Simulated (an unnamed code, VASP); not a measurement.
# Cross-check of SiO2 between VASP and the unnamed code, part 2 of 2

Aim: how closely do two programs agree when they are given the same cell, functional and k mesh? The structure shown is the end of the unnamed-code relaxation below.

VASP 6.6.1 and the unnamed code.

So far: The starting structure; the unnamed code: relaxation, PBEsol; VASP: single point, PBEsol, pair 1.

### 4. Differences

Known differences besides the potentials themselves: the unnamed code makes its cores anew for this functional, VASP keeps those of its PBE data sets; the unnamed code's pressure holds a Pulay correction, VASP's none. Total energies have different zeros and are not compared.

Compared:

| quantity | unnamed code | VASP | difference |
| --- | --- | --- | --- |
| pressure (GPa) | 6.00 | 6.42 | -0.42 |
| gap on the k mesh (eV) | 5.807 | 5.804 | +0.002 |

Forces on 7 of the 12 atoms, those with the largest forces and the largest differences (eV/Å; atoms numbered as in POSCAR):

| atom | unnamed code x, y, z | VASP x, y, z |
| --- | --- | --- |
| Si1 | 0.002, 0.002, 0.000 | 0.027, 0.027, 0.000 |
| Si2 | -0.002, 0.002, 0.000 | -0.027, 0.027, 0.000 |
| Si3 | -0.002, -0.002, 0.000 | -0.027, -0.027, 0.000 |
| Si4 | 0.002, -0.002, 0.000 | 0.027, -0.027, 0.000 |
| O5 | 0.004, 0.003, 0.001 | -0.001, 0.027, 0.025 |
| O6 | -0.003, 0.004, 0.001 | -0.027, -0.001, 0.025 |
| O7 | -0.004, -0.003, 0.001 | 0.001, -0.027, 0.025 |

The forces differ by 20 meV/Å r.m.s., where the r.m.s. force is 0.002 eV/Å in the unnamed code and 0.022 eV/Å in VASP: the atoms lie near their places of rest in the unnamed code, so a percentage would say little (all taken over all components). A gap on the mesh is an upper bound, since the band edges may lie between its points.

### 5. The unnamed code: relaxation, PBEsol

This run makes the geometry at which the two programs are then compared. The cell compared in this pair holds 132.35 Å³, against 137.89 Å³ for the pair before.

The structure compared here is the end of the unnamed-code relaxation.

File input.yaml:

```yaml
crystal:
  lattice:
    - [5.0294936175, 0.0, 0.0]
    - [0.0, 5.0294936175, 0.0]
    - [0.0, 0.0, 7.0120068988]
  atoms:
    - { symbol: Si, position: [0.2978959422, 0.2978959422, 0.0] }
    - { symbol: Si, position: [0.2021040578, 0.7978959422, 0.25] }
    - { symbol: Si, position: [0.7021040578, 0.7021040578, 0.5] }
    - { symbol: Si, position: [0.7978959422, 0.2021040578, 0.75] }
    - { symbol: O, position: [0.2396495344, 0.1015710537, 0.1781628448] }
    - { symbol: O, position: [0.3984289463, 0.7396495344, 0.4281628448] }
    - { symbol: O, position: [0.7603504656, 0.8984289463, 0.6781628448] }
    - { symbol: O, position: [0.6015710537, 0.2603504656, 0.9281628448] }
    - { symbol: O, position: [0.7396495344, 0.3984289463, 0.5718371552] }
    - { symbol: O, position: [0.8984289463, 0.7603504656, 0.3218371552] }
    - { symbol: O, position: [0.2603504656, 0.6015710537, 0.0718371552] }
    - { symbol: O, position: [0.1015710537, 0.2396495344, 0.8218371552] }
kpoints:
  mp_grid: { grid: [6, 6, 4] }
scf:
  occupations: { method: fermi_dirac, width: 0.02 }
hamiltonian:
  xc: pbesol
  pseudopotentials: { kind: paw, paw: { folder: soft_1 }, xc_functional: pbe }
basis:
  ecutwfc: 600
output:
  forces: true
  stress: true
relax:
  f_tol: 0.005
  max_steps: 70
  cell: { stress_tol: 0.02, p_target: 8 }
```

The run is started by

```console
$ dft run input.yaml --threads 4 --pin off --max-ram 10240MiB --backend cpu --events-out ev --progress --plain --runs-dir out
```

Numbers of over 12 decimals in the logs are rounded to 6 here.

What it wrote:

```text
[...]
Crystal: 12 atoms, lattice volume = 177.374 Å³
Basis set: ecut = 600 eV, 5897 PW (Γ), exchange–correlation on 90×90×120 points (8 copies of the dense FFT grid, shifted against one another)
Bands: 44, of which v1, the nominal top of the filled ones, is band 32 counted from 1 (31 counted from 0)
Symmetry: 8 space group operations
[...]
- { symbol: O, position: [0.222074, 0.179290, 0.216655] }
    - { symbol: O, position: [0.320710, 0.722074, 0.466655] }
    - { symbol: O, position: [0.777926, 0.820710, 0.716655] }
    - { symbol: O, position: [0.679290, 0.277926, 0.966655] }
    - { symbol: O, position: [0.722074, 0.320710, 0.533345] }
    - { symbol: O, position: [0.820710, 0.777926, 0.283345] }
    - { symbol: O, position: [0.277926, 0.679290, 0.033345] }
    - { symbol: O, position: [0.179290, 0.222074, 0.783345] }
[key lines of the parts left out:]
SCF converged after 5 iterations
Free energy (F): -6985.754802 eV
Fermi energy:    6.874248 eV
P = ⅓ Tr σ = 8.0063 GPa (80.063 kbar)
```

Together with a second run for the bands (not shown), it took 78 s on 4 threads of Arm Neoverse V1, shared host.

### 6. VASP: single point, PBEsol, pair 2

The same cell, functional, mesh and smearing now go to VASP, with its own data sets.

File INCAR:

```
SYSTEM = SiO2
PREC = Accurate
ENCUT = 600
EDIFF = 1E-06
NELM = 120
ISMEAR = -1
SIGMA = 0.02
LREAL = .FALSE.
ALGO = Normal
GGA = PS
NBANDS = 44
LORBIT = 11
LWAVE = .FALSE.
LCHARG = .FALSE.
ISIF = 2
LASPH = .TRUE.
GGA_COMPAT = .FALSE.
EFERMI = MIDGAP
KPAR = 2
```

File POSCAR:

```
SiO2
1.0
    4.6252011391      0.0000000000      0.0000000000
    0.0000000000      4.6252011391      0.0000000000
    0.0000000000      0.0000000000      6.1865911166
Si O
4 8
Direct
    0.3382048636      0.3382048636      0.0000000000
    0.1617951364      0.8382048636      0.2500000000
    0.6617951364      0.6617951364      0.5000000000
    0.8382048636      0.1617951364      0.7500000000
    0.2220740616      0.1792904868      0.2166546739
    0.3207095132      0.7220740616      0.4666546739
    0.7779259384      0.8207095132      0.7166546739
    0.6792904868      0.2779259384      0.9666546739
    0.7220740616      0.3207095132      0.5333453261
    0.8207095132      0.7779259384      0.2833453261
    0.2779259384      0.6792904868      0.0333453261
    0.1792904868      0.2220740616      0.7833453261
```

File KPOINTS:

```
Automatic mesh
0
Gamma
6 6 4
0 0 0
```

PAW data sets: Si and O (PBE family, release 64).

The run is started by

```console
$ mpirun -np 2 vasp_std
```

What it wrote:

```text
[banner, memory and clock lines left out]
running    2 mpi-ranks, on    1 nodes
[...]
[... a notice as in an earlier step ...]

 LDA part: xc-table for (Slater+PW92), standard interpolation
 POSCAR, INCAR and KPOINTS ok, starting setup
[...]
entering main loop
       N       E                     dE             d eps       ncg     rms          rms(c)
DAV:   1     0.380806472859E+03    0.38081E+03   -0.37133E+04  2640   0.154E+03
DAV:   2    -0.846607504407E+02   -0.46547E+03   -0.45138E+03  3332   0.327E+02
DAV:   3    -0.108496719133E+03   -0.23836E+02   -0.23719E+02  3288   0.764E+01
DAV:   4    -0.108759294944E+03   -0.26258E+00   -0.26218E+00  3280   0.891E+00
[...]
DAV:  12    -0.978429483395E+02   -0.35603E-05   -0.21562E-05  3256   0.234E-02    0.124E-02
DAV:  13    -0.978429478517E+02    0.48778E-06   -0.12377E-05  3192   0.170E-02    0.375E-03
DAV:  14    -0.978429481306E+02   -0.27891E-06   -0.31048E-07  1996   0.304E-03
   1 F= -.97842948E+02 E0= -.97842948E+02  d E =0.000000E+00
```

Hardware: 2 MPI ranks of Intel Xeon Platinum 8488C (Sapphire Rapids), shared host.

From OUTCAR (step 6):

```text
  Total        7.0207282      7.0207282      6.9484598      0.0000000      0.0000000      0.0000000
  in kB       84.9923978     84.9923978     84.1175219      0.0000000      0.0000000      0.0000000
  external PRESSURE =      84.7007725 kB  Pullay stress =       0.0000000 kB

 POSITION                                       TOTAL-FORCE (eV/Angst)
 -----------------------------------------------------------------------------------
      1.56427      1.56427      0.00000         0.026684      0.026684     -0.000000
      0.74834      3.87687      1.54665        -0.026684      0.026684     -0.000000
      3.06094      3.06094      3.09330        -0.026684     -0.026684     -0.000000
      3.87687      0.74834      4.63994         0.026684     -0.026684     -0.000000
      1.02714      0.82925      1.34035        -0.005269      0.026977      0.028106
      1.48335      3.33974      2.88700        -0.026977     -0.005269      0.028106
      3.59806      3.79595      4.43365         0.005269     -0.026977      0.028106
      3.14186      1.28546      5.98030         0.026977      0.005269      0.028106
      3.33974      1.48335      3.29959        -0.005269     -0.026977     -0.028106
      3.79595      3.59806      1.75294        -0.026977      0.005269     -0.028106
      1.28546      3.14186      0.20629         0.005269      0.026977     -0.028106
      0.82925      1.02714      4.84624         0.026977     -0.005269     -0.028106
 -----------------------------------------------------------------------------------
    total drift:                               -0.000000      0.000000     -0.000000

  FREE ENERGIE OF THE ION-ELECTRON SYSTEM (eV)
  ---------------------------------------------------
  free  energy   TOTEN  =       -97.8429481306 eV

  energy  without entropy=      -97.8429481306  energy(sigma->0) =      -97.84294813

[... 1 part as in an earlier step ...]

[... 2 further parts left out ...]
[key lines of the parts left out:]
E-fermi :   5.2589
```

The run ends at a pressure of 8.47 GPa, with forces up to 0.039 eV/Å.

### 7. Comparison

The two programs side by side:

| quantity | unnamed code | VASP | difference |
| --- | --- | --- | --- |
| pressure (GPa) | 8.01 | 8.47 | -0.46 |
| gap on the k mesh (eV) | 5.831 | 5.827 | +0.003 |

Forces on 7 of the 12 atoms, those with the largest forces and the largest differences (eV/Å; atoms numbered as in POSCAR):

| atom | unnamed code x, y, z | VASP x, y, z |
| --- | --- | --- |
| O5 | 0.000, 0.001, 0.001 | -0.005, 0.027, 0.028 |
| O6 | -0.001, 0.000, 0.001 | -0.027, -0.005, 0.028 |
| O7 | 0.000, -0.001, 0.001 | 0.005, -0.027, 0.028 |
| O8 | 0.001, 0.000, 0.001 | 0.027, 0.005, 0.028 |
| O10 | -0.001, 0.000, -0.001 | -0.027, 0.005, -0.028 |
| O11 | 0.000, 0.001, -0.001 | 0.005, 0.027, -0.028 |
| O12 | 0.001, 0.000, -0.001 | 0.027, -0.005, -0.028 |

The forces differ by 22 meV/Å r.m.s., where the r.m.s. force is 0.001 eV/Å in the unnamed code and 0.022 eV/Å in VASP: the atoms lie near their places of rest in the unnamed code, so a percentage would say little (all taken over all components). A gap on the mesh is an upper bound, since the band edges may lie between its points.

### 8. Results

```json
{
  "r.m.s. force difference (single point, PBEsol, pair 1)": "20 meV/Å",
  "r.m.s. force difference (single point, PBEsol, pair 2)": "22 meV/Å"
}
```

**Reading.** The r.m.s. force difference is 22 meV/Å (single point, PBEsol, pair 2), beyond the 12 meV/Å picked in this series as the mark of a large difference. What causes the difference of the single point, PBEsol, pair 1 pair stays open here. What causes the difference of the single point, PBEsol, pair 2 pair stays open here. Such differences can come from data sets, numerical settings and the points named under the comparisons, not from the functional's error against experiment.

[Lines on the potential files, build, host, timing and source positions are cut from VASP's logs without a mark.]

[Logs are printed without paths, hosts, clocks, repeated set-up lines and the standing remarks that a program may print on its own settings, such as how far it seeks lower states.]

[Hosts, paths, dates, database ids (printed as entryN), source tags and the programs' standing remarks are cut or masked in the printed files.]

[VASP runs that did not converge can be left out without a line of their own.]
